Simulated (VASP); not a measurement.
# InPt3 (P4/mmm) in VASP: further runs

InPt3 is run at these levels: PBEsol; tasks: single point.

Everything below comes from runs of VASP 6.6.1. Logs are shortened: lines on timing, memory, paths and dates and some standing lists are left out, and cuts for length are marked.

### 1 The cell of the first run

It takes space group P4/mmm (No. 123, tetragonal). Conventional cell: a = 3.988 Å, b = 3.988 Å, c = 4.028 Å, α = 90.00°, β = 90.00°, γ = 90.00°. In (site symmetry 4/mmm) has 12 Pt at 2.82 to 2.83 Å within 3.7 Å. Pt (site symmetry 4/mmm) has 4 In at 2.82 Å and 8 Pt at 2.83 Å within 3.7 Å. Pt (site symmetry mmm) has 8 Pt at 2.82 to 2.83 Å and 4 In at 2.83 Å within 3.7 Å.

### 2 Single point, PBEsol (zz strain of +1 %)

INCAR reads:

```
  ALGO = Normal
  EDIFF = 1E-6
  ENCUT = 520
  GGA = PS
  ISIF = 2
  ISMEAR = -1
  LASPH = True
  LCHARG = False
  LREAL = False
  LWAVE = False
  NBANDS = 30
  NELM = 80
  PREC = Accurate
  SIGMA = 0.05
```

KPOINTS reads:

```
k-points
0
Gamma
  10 10 10
```

POSCAR reads:

```
InPt3
1.0
    3.9880000000      0.0000000000      0.0000000000
    0.0000000000      3.9880000000      0.0000000000
    0.0000000000      0.0000000000      4.0278800000
In Pt
1 3
Direct
    0.0000000000      0.0000000000      0.0000000000
    0.5000000000      0.5000000000      0.0000000000
    0.0000000000      0.5000000000      0.5000000000
    0.5000000000      0.0000000000      0.5000000000
```

Potentials or basis: VASP PAW PBE potentials, release 64 (In_d, Pt).

Command:

```console
$ cat potpaw_PBE.64/In_d/POTCAR potpaw_PBE.64/Pt/POTCAR > POTCAR
$ mpirun -np 1 vasp_std > vasp.out
```

OUTCAR:

```text
EDIFF = 1E-6
   ENCUT = 520
   GGA = PS
   ISIF = 2
   ISMEAR = -1
   LASPH = True
   LREAL = False
   NELM = 80
   PREC = Accurate

 ion  position               nearest neighbor table
   1  0.000  0.000  0.000-   2 2.82   2 2.82   2 2.82   2 2.82   4 2.83   3 2.83   3 2.83   3 2.83
                             4 2.83   4 2.83   4 2.83   3 2.83
   2  0.500  0.500  0.000-   1 2.82   1 2.82   1 2.82   1 2.82   4 2.83   3 2.83   4 2.83   4 2.83
                             4 2.83   3 2.83   3 2.83   3 2.83
   3  0.000  0.500  0.500-   4 2.82   4 2.82   4 2.82   4 2.82   2 2.83   1 2.83   2 2.83   1 2.83
                             2 2.83   1 2.83   2 2.83   1 2.83
   4  0.500  0.000  0.500-   3 2.82   3 2.82   3 2.82   3 2.82   2 2.83   2 2.83   2 2.83   2 2.83
                             1 2.83   1 2.83   1 2.83   1 2.83

  LATTYP: Found a simple tetragonal cell.
 ALAT       =     3.9880000000
 C/A-ratio  =     1.0100000000

  Lattice vectors:

 A1 = (   3.9880000000,   0.0000000000,   0.0000000000)
 A2 = (   0.0000000000,   3.9880000000,   0.0000000000)
 A3 = (   0.0000000000,   0.0000000000,   4.0278800000)

Analysis of symmetry for initial positions (statically):
=====================================================================
 Subroutine PRICEL returns:
 Original cell was already a primitive cell.

 Routine SETGRP: Setting up the symmetry group for a
 simple tetragonal supercell.

 Subroutine GETGRP returns: Found 16 space group operations
 (whereof 16 operations were pure point group operations)
 out of a pool of 16 trial point group operations.

The static configuration has the point symmetry D_4h.

Analysis of symmetry for dynamics (positions and initial velocities):
=====================================================================
 Subroutine PRICEL returns:
 Original cell was already a primitive cell.

 Routine SETGRP: Setting up the symmetry group for a
 simple tetragonal supercell.

 Subroutine GETGRP returns: Found 16 space group operations
 (whereof 16 operations were pure point group operations)
 out of a pool of 16 trial point group operations.

The dynamic configuration has the point symmetry D_4h.

 Subroutine INISYM returns: Found 16 space group operations
 (whereof 16 operations are pure point group operations),
 and found     1 'primitive' translations

----------------------------------------------------------------------------------------

                                     Primitive cell

  volume of cell :      64.0600

  direct lattice vectors                    reciprocal lattice vectors
     3.988000000  0.000000000  0.000000000     0.250752257  0.000000000  0.000000000
     0.000000000  3.988000000  0.000000000     0.000000000  0.250752257  0.000000000
     0.000000000  0.000000000  4.027880000     0.000000000  0.000000000  0.248269561

  length of vectors
     3.988000000  3.988000000  4.027880000     0.250752257  0.250752257  0.248269561

  position of ions in fractional coordinates (direct lattice)
     0.000000000  0.000000000  0.000000000
     0.500000000  0.500000000  0.000000000
     0.000000000  0.500000000  0.500000000
     0.500000000  0.000000000  0.500000000

  ion indices of the primitive-cell ions
   primitive index   ion index
                 1           1
                 2           2
                 3           3
                 4           4

----------------------------------------------------------------------------------------

 KPOINTS: k-points

Automatic generation of k-mesh.
 Grid dimensions read from file:
 generate k-points for:   10   10   10

 Generating k-lattice:

  Cartesian coordinates                     Fractional coordinates (reciprocal lattice)
     0.025075226  0.000000000  0.000000000     0.100000000  0.000000000  0.000000000
     0.000000000  0.025075226  0.000000000     0.000000000  0.100000000  0.000000000
     0.000000000  0.000000000  0.024826956     0.000000000  0.000000000  0.100000000

  Length of vectors
     0.025075226  0.025075226  0.024826956

  Shift w.r.t. Gamma in fractional coordinates (k-lattice)
     0.000000000  0.000000000  0.000000000

 Subroutine IBZKPT returns following result:
 ===========================================

 Found    126 irreducible k-points:

 Following reciprocal coordinates:
            Coordinates               Weight
  0.000000  0.000000  0.000000      1.000000
  0.100000  0.000000  0.000000      4.000000
  0.200000  0.000000  0.000000      4.000000
  0.300000  0.000000  0.000000      4.000000
  0.400000  0.000000  0.000000      4.000000
  0.500000  0.000000  0.000000      2.000000
[... 16 lines left out ...]
  0.100000  0.000000  0.100000      8.000000
  0.200000  0.000000  0.100000      8.000000
 [... further k-points ...]
   k-points           NKPTS =    126   k-points in BZ     NKDIM =    126   number of bands    NBANDS=     30
   number of dos      NEDOS =    301   number of ions     NIONS =      4
   total plane-waves  NPLWV =  27000
   dimension x,y,z NGX =    30 NGY =   30 NGZ =   30
   dimension x,y,z NGXF=    60 NGYF=   60 NGZF=   60
   ions per type =               1   3
   NGX,Y,Z   is equivalent  to a cutoff of  12.51, 12.51, 12.38 a.u.
   NGXF,Y,Z  is equivalent  to a cutoff of  25.01, 25.01, 24.76 a.u.
 SYSTEM =  unknown system
   PREC   = accura    normal or accurate (medium, high low for compatibility)
   ISTART =      0    job   : 0-new  1-cont  2-samecut
   ICHARG =      2    charge: 1-file 2-atom 10-const
   ISPIN  =      1    spin polarized calculation?
   LNONCOLLINEAR =      F non collinear calculations
   LSORBIT =      F    spin-orbit coupling
   LASPH  =      T    aspherical Exc in radial PAW
   ENCUT  =  520.0 eV  38.22 Ry    6.18 a.u.   7.42  7.42  7.49*2*pi/ulx,y,z
   NELM   =     80;   NELMIN=  2; NELMDL= -5     # of ELM steps
   EDIFF  = 0.1E-05   stopping-criterion for ELM
   LREAL  =      F    real-space projection
   EDIFFG = 0.1E-04   stopping-criterion for IOM
   NSW    =      0    number of steps for IOM
   IBRION =     -1    ionic relax: 0-MD 1-quasi-New 2-CG
   NFREE  =      0    steps in history (QN), initial steepest desc. (CG)
   ISIF   =      2    stress and relaxation
   ISYM   =      2    0-nonsym 1-usesym 2-fastsym
   POTIM  = 0.5000    time-step for ionic-motion
   TEBEG  =    0.0;   TEEND  =   0.0 temperature during run
   PSTRESS=    0.0 pullay stress
   NELECT =      43.0000    total number of electrons
   NUPDOWN=      -1.0000    fix difference up-down
   EMIN   =  10.00;   EMAX   =-10.00  energy-range for DOS
   EFERMI =   0.00;   METHOD = LEGACY
   ISMEAR =    -1;   SIGMA  =   0.05  broadening in eV -4-tet -1-fermi 0-gaus
   EFERMI_NEDOS =   21; number of points for ismear=-14 and -15
   IALGO  =     38    algorithm
   IMIX   =      4    mixing-type and parameters
     AMIX     =   0.40;   BMIX     =  1.00
     AMIX_MAG =   1.60;   BMIX_MAG =  1.00
  volume/ion in A,a.u.               =      16.01       108.07
  Fermi-wavevector in a.u.,A,eV,Ry     =   1.433404  2.708741 27.955182  2.054648
  Thomas-Fermi vector in A             =   2.552926
   LORBIT       =      0    0 simple, 1 ext, 2 COOP (PROOUT), +10 PAW based schemes
   GGA     = PS    functional components
   LHFCALC =     F    Hartree Fock is set to
   AEXX    =    0.0000 exact exchange contribution
   IVDW    =     0    specifies the selected vdW correction
   LEPSILON=     F    determine dielectric tensor
   LRPA    =     F    only Hartree local field effects (RPA)
 non-spin polarized calculation
  energy-cutoff  :      520.00
  volume of cell :       64.06
 maximum number of plane-waves:      1763
 NGX is ok and might be reduce to    30
   NGX = 15   NGY = 15   NGZ = 15

 number of electron      43.0000014 magnetization

 Free energy of the ion-electron system (eV)
  ---------------------------------------------------
  ext. energy  EPLUGINS =         0.00000000
  ---------------------------------------------------
  free energy    TOTEN  =       -25.37482832 eV

  energy without entropy =      -25.35113106  energy(sigma->0) =      -25.36297969

 E-fermi :  10.8215     XC(G=0): -13.1803

 val. band max:       10.8149875249   @ k =   0.2000   0.2000   0.0000
 cond. band min:      10.8230175783   @ k =   0.3000   0.2000   0.1000
 fundamental gap:      0.0080300535
 Fermi energy:        10.8215247927

 k-point     1 :       0.0000    0.0000    0.0000
  band No.  band energies     occupation
      1      -3.4239      2.00000
      2      -3.4201      2.00000
      3      -3.3652      2.00000
      4      -3.3567      2.00000
      5      -3.3567      2.00000
      6       0.2936      2.00000
[... 22 lines left out ...]
     29      20.0270      0.00000
     30      20.0270      0.00000

 k-point     2 :       0.1000    0.0000    0.0000
  band No.  band energies     occupation
      1      -3.4148      2.00000
      2      -3.4084      2.00000
      3      -3.3590      2.00000
      4      -3.3550      2.00000
      5      -3.3510      2.00000
      6       0.4139      2.00000
[... 22 lines left out ...]
     29      20.1197      0.00000
     30      20.3770      0.00000

 k-point     3 :       0.2000    0.0000    0.0000
  band No.  band energies     occupation
      1      -3.3971      2.00000
      2      -3.3720      2.00000
      3      -3.3506      2.00000
      4      -3.3427      2.00000
      5      -3.3360      2.00000
      6       0.7708      2.00000
[... 22 lines left out ...]
     29      19.9700      0.00000
     30      20.5082      0.00000

 k-point     4 :       0.3000    0.0000    0.0000
  band No.  band energies     occupation
      1      -3.3756      2.00000
      2      -3.3452      2.00000
      3      -3.3263      2.00000
      4      -3.3224      2.00000
      5      -3.3173      2.00000
      6       1.3503      2.00000
[... 616 lines left out ...]
     29      20.0678      0.00000
     30      20.3034      0.00000

 k-point    23 :       0.1000    0.0000    0.1000
  band No.  band energies     occupation
      1      -3.4080      2.00000
      2      -3.3973      2.00000
      3      -3.3578      2.00000
      4      -3.3491      2.00000
      5      -3.3456      2.00000
      6       0.5310      2.00000
[... 22 lines left out ...]
     29      20.2265      0.00000
     30      20.8453      0.00000

 k-point    24 :       0.2000    0.0000    0.1000
  band No.  band energies     occupation
      1      -3.3907      2.00000
      2      -3.3640      2.00000
      3      -3.3460      2.00000
      4      -3.3409      2.00000
      5      -3.3326      2.00000
      6       0.8847      2.00000
[... 22 lines left out ...]
     29      20.2084      0.00000
     30      20.7116      0.00000

 [... further k-points ...]

------------------------ aborting loop because EDIFF is reached ----------------------------------------

  FORCE on cell =-STRESS in cart. coord.  units (eV):
  Direction    XX          YY          ZZ          XY          YZ          ZX
  --------------------------------------------------------------------------------------
  -------------------------------------------------------------------------------------
  Total       -0.4479706     -0.4479706     -0.9280424      0.0000000      0.0000000      0.0000000
  in kB      -11.2040054    -11.2040054    -23.2108773      0.0000000      0.0000000      0.0000000
  external PRESSURE =     -15.2062960 kB  Pullay stress =       0.0000000 kB

 VOLUME and BASIS-vectors are now :
 -----------------------------------------------------------------------------
  energy-cutoff  :      520.00
  volume of cell :       64.06
      direct lattice vectors                 reciprocal lattice vectors
     3.988000000  0.000000000  0.000000000     0.250752257  0.000000000  0.000000000
     0.000000000  3.988000000  0.000000000     0.000000000  0.250752257  0.000000000
     0.000000000  0.000000000  4.027880000     0.000000000  0.000000000  0.248269561

 POSITION                                       TOTAL-FORCE (eV/Angst)
 -----------------------------------------------------------------------------------
      0.00000      0.00000      0.00000         0.000000      0.000000      0.000000
      1.99400      1.99400      0.00000         0.000000      0.000000      0.000000
      0.00000      1.99400      2.01394         0.000000      0.000000      0.000000
      1.99400      0.00000      2.01394         0.000000      0.000000      0.000000
 -----------------------------------------------------------------------------------
    total drift:                                0.000000      0.000000     -0.000000

  FREE ENERGIE OF THE ION-ELECTRON SYSTEM (eV)
  ---------------------------------------------------
  free  energy   TOTEN  =       -25.3748283230 eV

  energy  without entropy=      -25.3511310571  energy(sigma->0) =      -25.36297969
```

Run time: 1.8 min. Hardware: 1 thread of Intel Xeon 6975P-C (Granite Rapids), shared host; peak memory 0.32 GiB.

What came out:

| Quantity | Value |
| --- | --- |
| Free energy | -25.3748 eV |
| Pressure | -1.5 GPa |
| Band gap on the k mesh | zero (an odd number of electrons rules out a gap without spin polarisation) |

Levels at points of the mesh, in eV from the Fermi level:
```csv
k point,band 19,band 20,band 21,band 22,band 23,band 24,band 25,band 26
"(0.00, 0.00, 0.00)",0.20,0.37,0.37,0.48,0.48,0.56,5.63,6.89
"(0.50, 0.00, 0.00)",-2.01,-1.86,-0.74,0.48,3.98,5.73,5.86,6.19
"(0.50, 0.50, 0.00)",-1.73,-1.54,-1.50,-0.49,1.55,1.55,7.09,8.84
"(0.00, 0.00, 0.50)",-1.97,-1.88,-0.67,0.56,4.09,5.72,5.72,6.29
"(0.50, 0.00, 0.50)",-1.77,-1.59,-1.55,-0.53,1.46,1.46,7.20,9.02
"(0.50, 0.50, 0.50)",-1.53,-1.46,-0.32,0.05,0.09,0.09,3.16,4.18
```

Caveat: the cell differs from its parent crystal (zz strain of +1 %); the PAW data sets were made with another functional, which shifts forces and pressure a little; spin-orbit coupling is left out, which moves the levels of the heavy elements.

### 3 Single point, PBEsol (zz strain of +2 %)

INCAR reads:

```
SYSTEM = InPt3
  PREC = Accurate
  ENCUT = 520
  EDIFF = 1E-6
  ISMEAR = -1
  SIGMA = 0.05
  LREAL = .FALSE.
  LASPH = .TRUE.
  NELM = 60
  ALGO = Normal
  ISIF = 2
  LWAVE = .FALSE.
  LCHARG = .TRUE.
  GGA = PS
  LELF = .TRUE.
  LVHAR = .TRUE.
  NBANDS = 30
```

KPOINTS reads:

```
Automatic mesh
0
G
  10 10 10
  0 0 0
```

Changes to POSCAR since step 2:

```diff
@@ -4,3 +4,3 @@
     0.0000000000      3.9880000000      0.0000000000
-    0.0000000000      0.0000000000      4.0278800000
+    0.0000000000      0.0000000000      4.0677600000
 In Pt
```

Potentials or basis: VASP PAW PBE potentials, release 64 (In_d, Pt).

Command:

```console
$ cat potpaw_PBE.64/In_d/POTCAR potpaw_PBE.64/Pt/POTCAR > POTCAR
$ mpirun -np 1 vasp_std > vasp.out
```

OUTCAR:

```text
SYSTEM = InPt3
   PREC = Accurate
   ENCUT = 520
   EDIFF = 1E-6
   ISMEAR = -1
   LREAL = .FALSE.
   LASPH = .TRUE.
   NELM = 60
   ISIF = 2
   GGA = PS

 ion  position               nearest neighbor table
   1  0.000  0.000  0.000-   2 2.82   2 2.82   2 2.82   2 2.82   4 2.85   3 2.85   3 2.85   3 2.85
                             4 2.85   4 2.85   4 2.85   3 2.85
   2  0.500  0.500  0.000-   1 2.82   1 2.82   1 2.82   1 2.82   4 2.85   3 2.85   4 2.85   4 2.85
                             4 2.85   3 2.85   3 2.85   3 2.85
   3  0.000  0.500  0.500-   4 2.82   4 2.82   4 2.82   4 2.82   2 2.85   1 2.85   2 2.85   1 2.85
                             2 2.85   1 2.85   2 2.85   1 2.85
   4  0.500  0.000  0.500-   3 2.82   3 2.82   3 2.82   3 2.82   2 2.85   2 2.85   2 2.85   2 2.85
                             1 2.85   1 2.85   1 2.85   1 2.85

  LATTYP: Found a simple tetragonal cell.
 ALAT       =     3.9880000000
 C/A-ratio  =     1.0200000000

  Lattice vectors:

 A1 = (   3.9880000000,   0.0000000000,   0.0000000000)
 A2 = (   0.0000000000,   3.9880000000,   0.0000000000)
 A3 = (   0.0000000000,   0.0000000000,   4.0677600000)

Analysis of symmetry for initial positions (statically):
[... 178 lines left out ...]

 val. band max:       10.6462001050   @ k =   0.3000   0.2000   0.1000
 cond. band min:      10.6476697909   @ k =   0.1000   0.1000   0.2000
 fundamental gap:      0.0014696858
 Fermi energy:        10.6470484926

 k-point     1 :       0.0000    0.0000    0.0000
  band No.  band energies     occupation
      1      -3.5736      2.00000
      2      -3.5663      2.00000
      3      -3.5211      2.00000
      4      -3.5042      2.00000
      5      -3.5042      2.00000
      6       0.2201      2.00000
[... 781 lines left out ...]
     29      20.0751      0.00000
     30      20.5162      0.00000

 [... further k-points ...]

------------------------ aborting loop because EDIFF is reached ----------------------------------------

  FORCE on cell =-STRESS in cart. coord.  units (eV):
  Direction    XX          YY          ZZ          XY          YZ          ZX
  --------------------------------------------------------------------------------------
  -------------------------------------------------------------------------------------
  Total       -1.1429930     -1.1429930     -2.0814421      0.0000000      0.0000000      0.0000000
  in kB      -28.3066528    -28.3066528    -51.5477002      0.0000000      0.0000000      0.0000000
  external PRESSURE =     -36.0536686 kB  Pullay stress =       0.0000000 kB

 VOLUME and BASIS-vectors are now :
 -----------------------------------------------------------------------------
  energy-cutoff  :      520.00
  volume of cell :       64.69
      direct lattice vectors                 reciprocal lattice vectors
     3.988000000  0.000000000  0.000000000     0.250752257  0.000000000  0.000000000
     0.000000000  3.988000000  0.000000000     0.000000000  0.250752257  0.000000000
     0.000000000  0.000000000  4.067760000     0.000000000  0.000000000  0.245835546

 POSITION                                       TOTAL-FORCE (eV/Angst)
 -----------------------------------------------------------------------------------
      0.00000      0.00000      0.00000         0.000000      0.000000      0.000000
      1.99400      1.99400      0.00000         0.000000      0.000000      0.000000
      0.00000      1.99400      2.03388         0.000000      0.000000      0.000000
      1.99400      0.00000      2.03388         0.000000      0.000000      0.000000
 -----------------------------------------------------------------------------------
    total drift:                                0.000000      0.000000     -0.000000

  FREE ENERGIE OF THE ION-ELECTRON SYSTEM (eV)
  ---------------------------------------------------
  free  energy   TOTEN  =       -25.3605190394 eV

  energy  without entropy=      -25.3359158187  energy(sigma->0) =      -25.34821743
```

It took 1.7 min on 1 thread of Intel Xeon 6975P-C (Granite Rapids), shared host; peak memory 0.33 GiB.

What came out:

| Item | Value |
| --- | --- |
| Free energy | -25.3605 eV |
| Pressure | -3.6 GPa |
| Band gap on the k mesh | zero (an odd number of electrons rules out a gap without spin polarisation) |

Caveat: the cell differs from its parent crystal (zz strain of +2 %); the cell stands under tension; the PAW data sets were made with another functional, which shifts forces and pressure a little; spin-orbit coupling is left out, which moves the levels of the heavy elements.
